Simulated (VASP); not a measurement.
# Lattice of TiAu, functional by functional

Which functional gives which lattice for TiAu? The starting structure is a computed structure from the Materials Project. The first relaxation on each setting starts from this cell expanded by 3 % in volume.

Program: VASP 6.6.1. Level of theory: Kohn-Sham DFT with plane waves and PAW; PBEsol, LDA, PBE, PBEsol + D3(BJ) and r2SCAN. Results are calculated unless marked as measured.

## (1) The structure

Symmetry: Pmma, No. 51, orthorhombic system. Conventional cell: a = 4.615 Å, b = 2.955 Å, c = 4.948 Å, α = 90.00°, β = 90.00°, γ = 90.00°. Nearest to Au lie 8 Ti at 2.83 to 2.90 Å and 4 Au at 2.89 to 2.96 Å. Ti has 8 Au at 2.83 to 2.90 Å and 4 Ti at 2.91 to 2.96 Å nearest. Farther neighbours are not listed.

## (2) Relaxation with PBEsol

PBEsol restores the gradient expansion of exchange and is tuned for the cells of solids. This run starts from the cell of an earlier relaxation, which isn't shown; the restart sets up the plane waves anew.

File INCAR:

```
SYSTEM = TiAu
PREC = Accurate
ENCUT = 450
EDIFF = 1E-06
NELM = 100
ISMEAR = 1
SIGMA = 0.15
LREAL = .FALSE.
ALGO = Normal
GGA = PS
NBANDS = 31
ISPIN = 2
MAGMOM = 0 0 1 -1
LASPH = .TRUE.
LMAXMIX = 4
LORBIT = 11
LWAVE = .FALSE.
LCHARG = .FALSE.
KPAR = 16
IBRION = 2
NSW = 50
ISIF = 3
EDIFFG = -0.006
```

File POSCAR:

```
TiAu
1.0
    4.6161044436      0.0000000000      0.0000000000
    0.0000000000      2.8647929125      0.0000000000
    0.0000000000      0.0000000000      4.9027733316
Au Ti
2 2
Direct
    0.7500000000      0.5000000000      0.6813599314
    0.2500000000      0.5000000000      0.3186400686
    0.7500000000      0.0000000000      0.1878227191
    0.2500000000      0.0000000000      0.8121772809
```

File KPOINTS:

```
Automatic mesh
0
Gamma
8 12 8
0 0 0
```

Potentials, in the order of the species: Au and Ti_sv (PBE family, release 64).

On the command line:

```bash
$ mpirun -np 16 vasp_std
```

The program printed:

```text
[banner, memory and clock lines left out]
running   16 mpi-ranks, on    1 nodes
 distrk:  each k-point on    1 cores,   16 groups
 distr:  one band on    1 cores,    1 groups

 POSCAR found type information on POSCAR AuTi
 POSCAR found :  2 types and       4 ions
|                                                                             |
|           W    W    AA    RRRRR   N    N  II  N    N   GGGG   !!!           |
|           W    W   A  A   R    R  NN   N  II  NN   N  G    G  !!!           |
|           W    W  A    A  R    R  N N  N  II  N N  N  G       !!!           |
|           W WW W  AAAAAA  RRRRR   N  N N  II  N  N N  G  GGG   !            |
|           WW  WW  A    A  R   R   N   NN  II  N   NN  G    G                |
|           W    W  A    A  R    R  N    N  II  N    N   GGGG   !!!           |
|                                                                             |
|     For optimal performance we recommend to set                             |
|       NCORE = 2 up to number-of-cores-per-socket                            |
|     NCORE specifies how many cores store one orbital (NPAR=cpu/NCORE).      |
|     This setting can greatly improve the performance of VASP for DFT.       |
|     The default, NCORE=1 might be grossly inefficient on modern             |
|     multi-core architectures or massively parallel machines. Do your        |
|     Unfortunately you need to use the default for GW and RPA                |
|     calculations (for HF NCORE is supported but not extensively tested      |
|     yet).                                                                   |
|                                                                             |

|                                                                             |
|               ----> ADVICE to this user running VASP <----                  |
|                                                                             |
|     You enforced a specific xc type in the INCAR file but a different       |
|     [... a line on the potential file left out ...]
|     I HOPE YOU KNOW WHAT YOU ARE DOING!                                     |
|                                                                             |

 LDA part: xc-table for (Slater+PW92), standard interpolation
 POSCAR, INCAR and KPOINTS ok, starting setup
 FFT: planning ... GRIDC
 FFT: planning ... GRID_SOFT
 FFT: planning ... GRID
 WAVECAR not read
 entering main loop
       N       E                     dE             d eps       ncg     rms          rms(c)
DAV:   1     0.490936994582E+03    0.49094E+03   -0.21132E+04 21716   0.158E+03
DAV:   2     0.191527591469E+02   -0.47178E+03   -0.44974E+03 22960   0.462E+02
DAV:   3    -0.264501814205E+02   -0.45603E+02   -0.44108E+02 34460   0.129E+02
DAV:   4    -0.296897617744E+02   -0.32396E+01   -0.32050E+01 28691   0.300E+01
DAV:   5    -0.298483407308E+02   -0.15858E+00   -0.15856E+00 28870   0.541E+00    0.188E+01
DAV:   6    -0.263459628882E+02    0.35024E+01   -0.11148E+01 24906   0.266E+01    0.679E+00
DAV:   7    -0.262141357921E+02    0.13183E+00   -0.13621E+00 29437   0.832E+00    0.442E+00
DAV:   8    -0.262170448112E+02   -0.29090E-02   -0.78092E-02 27893   0.248E+00    0.234E+00
DAV:   9    -0.262140320350E+02    0.30128E-02   -0.46845E-02 27572   0.196E+00    0.665E-01
DAV:  10    -0.262153754203E+02   -0.13434E-02   -0.10447E-02 28705   0.715E-01    0.222E-01
DAV:  11    -0.262156394154E+02   -0.26400E-03   -0.95597E-04 28244   0.239E-01    0.146E-01
DAV:  12    -0.262164748243E+02   -0.83541E-03   -0.41673E-03 29796   0.348E-01    0.771E-02
DAV:  13    -0.262167085538E+02   -0.23373E-03   -0.14330E-03 30750   0.187E-01    0.428E-02
DAV:  14    -0.262167806728E+02   -0.72119E-04   -0.35381E-04 33927   0.908E-02    0.285E-02
DAV:  15    -0.262168153246E+02   -0.34652E-04   -0.31862E-04 32674   0.852E-02    0.978E-03
DAV:  16    -0.262168213594E+02   -0.60348E-05   -0.31674E-05 30932   0.336E-02    0.690E-03
DAV:  17    -0.262168226335E+02   -0.12741E-05   -0.95008E-06 21168   0.143E-02    0.353E-03
DAV:  18    -0.262168228147E+02   -0.18127E-06   -0.53391E-06 18746   0.116E-02
   1 F= -.26216823E+02 E0= -.26212695E+02  d E =-.262168E+02  mag=     0.0000
[...]
2 F= -.26216816E+02 E0= -.26212694E+02  d E =0.671663E-05  mag=    -0.0000
[...]
3 F= -.26216828E+02 E0= -.26212702E+02  d E =-.496295E-05  mag=     0.0000
 curvature:  -0.22 expect dE=-0.494E-05 dE for cont linesearch -0.346E-05
 ZBRENT: interpolating
 opt :   0.2485  next Energy=   -26.216830 (dE=-0.694E-05)
 bond charge predicted
       N       E                     dE             d eps       ncg     rms          rms(c)
DAV:   1    -0.262168439895E+02   -0.15992E-04   -0.40430E-04 21995   0.179E-01    0.291E-02
DAV:   2    -0.262168284102E+02    0.15579E-04   -0.63313E-05 24963   0.625E-02    0.103E-02
DAV:   3    -0.262168275040E+02    0.90621E-06   -0.59052E-06 27423   0.159E-02
   4 F= -.26216828E+02 E0= -.26212701E+02  d E =-.468926E-05  mag=     0.0000
 curvature:  -0.12 expect dE=-0.437E-06 dE for cont linesearch -0.308E-06
 trial: gam=-0.17214 g(F)=  0.207E-05 g(S)=  0.145E-05 ort = 0.830E-05 (trialstep = 0.850E+00)
 search vector abs. value=  0.148E-05
 reached required accuracy - stopping structural energy minimisation
```

Elapsed: 2.3 min, on 16 MPI ranks of Intel Xeon Platinum 8259CL at 2.50GHz (Skylake/Cascade Lake), shared host; peak memory 8.4 GiB; 24 min of CPU time.

The logs omit lines about the potential files and the build; timing stands in the text.

Parts of OUTCAR (step 2):

```text
ion  position               nearest neighbor table
   1  0.750  0.500  0.681-   4 2.79   4 2.79   4 2.79   4 2.79   3 2.81   3 2.81   3 2.87   3 2.87
                             2 2.91   2 2.91
   2  0.250  0.500  0.319-   3 2.79   3 2.79   3 2.79   3 2.79   4 2.81   4 2.81   4 2.87   4 2.87
                             1 2.91   1 2.91
   3  0.750  0.000  0.188-   2 2.79   2 2.79   2 2.79   2 2.79   1 2.81   1 2.81   1 2.87   1 2.87

  LATTYP: Found a simple orthorhombic cell.
 ALAT       =     2.8647929125
 B/A-ratio  =     1.6113222088
 C/A-ratio  =     1.7113883905

 Subroutine GETGRP returns: Found  8 space group operations
 (whereof  4 operations were pure point group operations)

The static configuration has the point symmetry C_2h.
 The point group associated with its full space group is D_2h.

 Found    175 irreducible k-points:

   k-points           NKPTS =    175   k-points in BZ     NKDIM =    175   number of bands    NBANDS=     31

   dimension x,y,z NGX =    32 NGY =   20 NGZ =   36
   dimension x,y,z NGXF=    64 NGYF=   40 NGZF=   72

   ENCUT  =  450.0 eV  33.07 Ry    5.75 a.u.   7.98  4.96  8.48*2*pi/ulx,y,z

   NELECT =      46.0000    total number of electrons

 k-points in reciprocal lattice and weights: Automatic mesh
   0.00000000  0.00000000  0.00000000       0.001
   0.12500000  0.00000000  0.00000000       0.003
   0.25000000  0.00000000  0.00000000       0.003
   0.37500000  0.00000000  0.00000000       0.003
   0.50000000  0.00000000  0.00000000       0.001
   0.00000000  0.08333333  0.00000000       0.003
   0.12500000  0.08333333  0.00000000       0.005
   0.25000000  0.08333333  0.00000000       0.005
   0.37500000  0.08333333  0.00000000       0.005
[...]
0.37500000  0.50000000  0.50000000       0.003
   0.50000000  0.50000000  0.50000000       0.001

 average (electrostatic) potential at core
       1 -64.4187       2 -64.4187       3 -70.9867       4 -70.9867

 E-fermi :   9.9118

 spin component 1
 k-point     1 :       0.0000    0.0000    0.0000
  band No.  band energies     occupation
    ...
     20       6.8130      1.00000
     21       8.4961      1.00000
     22       9.3197      1.00000
     23       9.5806      1.00386
     24       9.7952      0.98402
     25      10.0064      0.06678
     26      11.6008     -0.00000
     27      12.0895     -0.00000
     28      12.1213     -0.00000
     29      12.3617     -0.00000
    ...

 k-point     2 :       0.1250    0.0000    0.0000
  band No.  band energies     occupation
    ...
     20       6.7262      1.00000
     21       8.7669      1.00000
     22       8.9019      1.00000
     23       9.5476      1.00159
     24       9.8731      0.71093
     25      10.0835     -0.03435
     26      11.5841     -0.00000
     27      12.0102     -0.00000
     28      12.1358     -0.00000
     29      12.3669     -0.00000
    ...

 k-point     3 :       0.2500    0.0000    0.0000
  band No.  band energies     occupation
    ...
     20       6.3139      1.00000
     21       8.5522      1.00000
     22       9.3086      1.00000
     23       9.5166      1.00062
     24       9.8185      0.92985
     25      10.2325     -0.00499
     26      11.3585     -0.00000
     27      11.8663     -0.00000
     28      12.1019     -0.00000
     29      12.1783     -0.00000
    ...

 k-point     4 :       0.3750    0.0000    0.0000
  band No.  band energies     occupation
    ...
     19       5.9113      1.00000
     20       6.0990      1.00000
     21       8.7630      1.00000
     22       9.3298      1.00000
     23       9.7586      1.02724
     24       9.9743      0.17918
     25      10.3365     -0.00023
     26      10.6587     -0.00000
     27      11.7519     -0.00000
     28      11.8542     -0.00000
    ...

 k-point     5 :       0.5000    0.0000    0.0000
  band No.  band energies     occupation
    ...
     18       5.3948      1.00000
     19       6.0238      1.00000
     20       6.0238      1.00000
     21       9.1632      1.00000
     22       9.1632      1.00000
     23       9.9635      0.22663
     24       9.9636      0.22662
     25      10.2930     -0.00096
     26      10.2930     -0.00096
     27      11.7325     -0.00000
    ...

 k-point     6 :       0.0000    0.0833    0.0000
  band No.  band energies     occupation
    ...
     19       5.9523      1.00000
     20       6.8943      1.00000
     21       8.5459      1.00000
     22       9.1960      1.00000
     23       9.6887      1.02820
     24       9.9519      0.28279
     25       9.9976      0.09308
     26      11.5966     -0.00000
     27      12.0618     -0.00000
     28      12.0830     -0.00000
    ...

  Total       -0.0068714     -0.0065346     -0.0054908      0.0000000      0.0000000      0.0000000
  in kB       -0.1698425     -0.1615178     -0.1357182      0.0000000      0.0000000      0.0000000
  external PRESSURE =      -0.1556928 kB  Pullay stress =       0.0000000 kB

  energy-cutoff  :      450.00
  volume of cell :       64.82
      direct lattice vectors                 reciprocal lattice vectors
     4.615710077  0.000000000  0.000000000     0.216651389  0.000000000  0.000000000
     0.000000000  2.864572031  0.000000000     0.000000000  0.349092286  0.000000000
     0.000000000  0.000000000  4.902407283     0.000000000  0.000000000  0.203981420

 POSITION                                       TOTAL-FORCE (eV/Angst)
 -----------------------------------------------------------------------------------
      3.46178      1.43229      3.34024        -0.000000      0.000000     -0.004572
      1.15393      1.43229      1.56217        -0.000000     -0.000000      0.004572
      3.46178      0.00000      0.92078        -0.000000      0.000000     -0.000711
      1.15393      0.00000      3.98162         0.000000      0.000000      0.000711
 -----------------------------------------------------------------------------------
    total drift:                                0.000000     -0.000000     -0.000000

  FREE ENERGIE OF THE ION-ELECTRON SYSTEM (eV)
  ---------------------------------------------------
  free  energy   TOTEN  =       -26.2168275040 eV

  energy  without entropy=      -26.2044475712  energy(sigma->0) =      -26.21270086

 reached required accuracy - stopping structural energy minimisation

 total charge
# of ion       s       p       d       tot
------------------------------------------
    1        0.718   0.547   8.567   9.832
    2        0.718   0.547   8.567   9.832
    3        2.195   6.124   1.887  10.207
    4        2.195   6.124   1.887  10.207
--------------------------------------------------
tot          5.826  13.342  20.909  40.077

 magnetization (x)
# of ion       s       p       d       tot
------------------------------------------
    1        0.000   0.000  -0.000   0.000
    2       -0.000  -0.000   0.000  -0.000
    3        0.000   0.000   0.000   0.000
    4       -0.000  -0.000  -0.000  -0.000
--------------------------------------------------
tot          0.000   0.000   0.000   0.000

[... 1 further part left out ...]
```

CONTCAR:

```
TiAu
   1.00000000000000
     4.6157100774801076    0.0000000000000000    0.0000000000000000
     0.0000000000000000    2.8645720310298834    0.0000000000000000
     0.0000000000000000    0.0000000000000000    4.9024072827562302
  Au              Ti
     2     2
Direct
     0.7500000000000000    0.5000000000000000    0.6813473446270281
     0.2500000000000000    0.5000000000000000    0.3186526553729720
     0.7500000000000000    0.0000000000000000    0.1878230036352113
     0.2500000000000000    0.0000000000000000    0.8121769963647886
```

The PAW data sets were made with PBE, which is usual practice but a small mismatch for other functionals. The run keeps the 8 symmetry operations of its start, so it cannot find a distortion of lower symmetry.

With PBEsol the relaxed cell holds 16.205 Å³ an atom, -3.94 % against the starting cell, with a = 4.616 Å, b = 2.865 Å and c = 4.902 Å.

## (3) Relaxation with LDA

LDA, the lowest rung, knows the local density alone. This run starts from the cell of an earlier relaxation, which isn't shown; the restart sets up the plane waves anew.

Edit INCAR of step 2 so:

```diff
@@ -9,3 +9,3 @@
 ALGO = Normal
-GGA = PS
+GGA = CA
 NBANDS = 31
```

File POSCAR:

```
TiAu
1.0
    4.6048852000      0.0000000000      0.0000000000
    0.0000000000      2.7739438365      0.0000000000
    0.0000000000      0.0000000000      4.9312882289
Au Ti
2 2
Direct
    0.7500000000      0.5000000000      0.6771901925
    0.2500000000      0.5000000000      0.3228098075
    0.7500000000      0.0000000000      0.1819659351
    0.2500000000      0.0000000000      0.8180340649
```

KPOINTS is that of step 2.

PAW data sets: Au and Ti_sv (LDA family, release 64).

On the command line:

```bash
$ mpirun -np 16 vasp_std
```

The program printed:

```text
[banner, memory and clock lines left out]
running   16 mpi-ranks, on    1 nodes
[...]
[... a notice as in an earlier step ...]

 LDA part: xc-table for (Slater(with rela. corr.)+CA(PZ))
 , standard interpolation
 POSCAR, INCAR and KPOINTS ok, starting setup
[...]
entering main loop
       N       E                     dE             d eps       ncg     rms          rms(c)
DAV:   1     0.491409915785E+03    0.49141E+03   -0.21204E+04 21708   0.158E+03
DAV:   2     0.171366335712E+02   -0.47427E+03   -0.45198E+03 22988   0.464E+02
DAV:   3    -0.279508320718E+02   -0.45087E+02   -0.43637E+02 34478   0.128E+02
DAV:   4    -0.309810060374E+02   -0.30302E+01   -0.29969E+01 28519   0.293E+01
[...]
DAV:  13    -0.277419058441E+02   -0.10809E-04   -0.30451E-05 27918   0.375E-02    0.184E-02
DAV:  14    -0.277419076480E+02   -0.18039E-05   -0.66493E-06 26803   0.186E-02    0.754E-03
DAV:  15    -0.277419072758E+02    0.37215E-06   -0.80630E-07 13819   0.107E-02
[...]
DAV:   6    -0.277418929972E+02   -0.28737E-05   -0.76978E-06 31492   0.119E-02    0.354E-03
DAV:   7    -0.277418930662E+02   -0.69093E-07   -0.59755E-07 11993   0.564E-03
   2 F= -.27741893E+02 E0= -.27737885E+02  d E =0.142096E-04  mag=     0.0000
 trial-energy change:    0.000014  1 .order    0.000007   -0.000029    0.000044
 step:   0.2830(harm=  0.3964)  dis= 0.00004  next Energy=   -27.741911 (dE=-0.390E-05)
[...]
N       E                     dE             d eps       ncg     rms          rms(c)
DAV:   1    -0.277421744033E+02   -0.28141E-03   -0.61273E-03 26271   0.724E-01    0.121E-01
DAV:   2    -0.277419229552E+02    0.25145E-03   -0.98986E-04 25410   0.246E-01    0.430E-02
DAV:   3    -0.277419069496E+02    0.16006E-04   -0.11341E-04 31697   0.682E-02    0.167E-02
DAV:   4    -0.277419070689E+02   -0.11934E-06   -0.23210E-05 29038   0.341E-02    0.164E-02
DAV:   5    -0.277419082263E+02   -0.11574E-05   -0.68756E-06 31407   0.126E-02    0.602E-03
DAV:   6    -0.277419096669E+02   -0.14406E-05   -0.41415E-06 27408   0.863E-03    0.257E-03
DAV:   7    -0.277419097109E+02   -0.44033E-07   -0.35179E-07 11263   0.425E-03
   3 F= -.27741910E+02 E0= -.27737892E+02  d E =-.243511E-05  mag=    -0.0000
[...]
reached required accuracy - stopping structural energy minimisation
```

The job ended after 1.8 min (16 MPI ranks; peak memory 7.9 GiB; 19 min of CPU time).

From OUTCAR (step 3):

```text
  Total        0.0134984     -0.0068803      0.0053770      0.0000000      0.0000000      0.0000000
  in kB        0.3434245     -0.1750475      0.1368014      0.0000000      0.0000000      0.0000000
  external PRESSURE =       0.1017261 kB  Pullay stress =       0.0000000 kB

 POSITION                                       TOTAL-FORCE (eV/Angst)
 -----------------------------------------------------------------------------------
      3.45350      1.38679      3.33911         0.000000     -0.000000     -0.000669
      1.15117      1.38679      1.59173        -0.000000      0.000000      0.000669
      3.45350      0.00000      0.89721         0.000000     -0.000000     -0.002930
      1.15117      0.00000      4.03363        -0.000000     -0.000000      0.002930
 -----------------------------------------------------------------------------------
    total drift:                                0.000000     -0.000000      0.000000

  FREE ENERGIE OF THE ION-ELECTRON SYSTEM (eV)
  ---------------------------------------------------
  free  energy   TOTEN  =       -27.7419097109 eV

  energy  without entropy=      -27.7298576221  energy(sigma->0) =      -27.73789235

 magnetization (x)
# of ion       s       p       d       tot
------------------------------------------
    1        0.000  -0.000  -0.000   0.000
    2       -0.000   0.000   0.000  -0.000
    3       -0.000  -0.000   0.000   0.000
    4        0.000   0.000  -0.000  -0.000
--------------------------------------------------
tot          0.000   0.000   0.000   0.000

[... 2 parts as in an earlier step ...]

[... 2 further parts left out ...]
[key lines of the parts left out:]
E-fermi :  10.2776
```

With LDA the relaxed cell holds 15.743 Å³ an atom, -6.67 % against the starting cell, with a = 4.605 Å, b = 2.774 Å and c = 4.931 Å. That is -2.85 % from PBEsol.

[end of part 1 of 2]

[Lines on the potential files, build, host, timing and source positions are cut from VASP's logs without a mark.]

[Logs are printed without paths, hosts, clocks, repeated set-up lines and the standing remarks that a program may print on its own settings, such as how far it seeks lower states.]

[Hosts, paths, dates, database ids (printed as entryN), source tags and the programs' standing remarks are cut or masked in the printed files.]
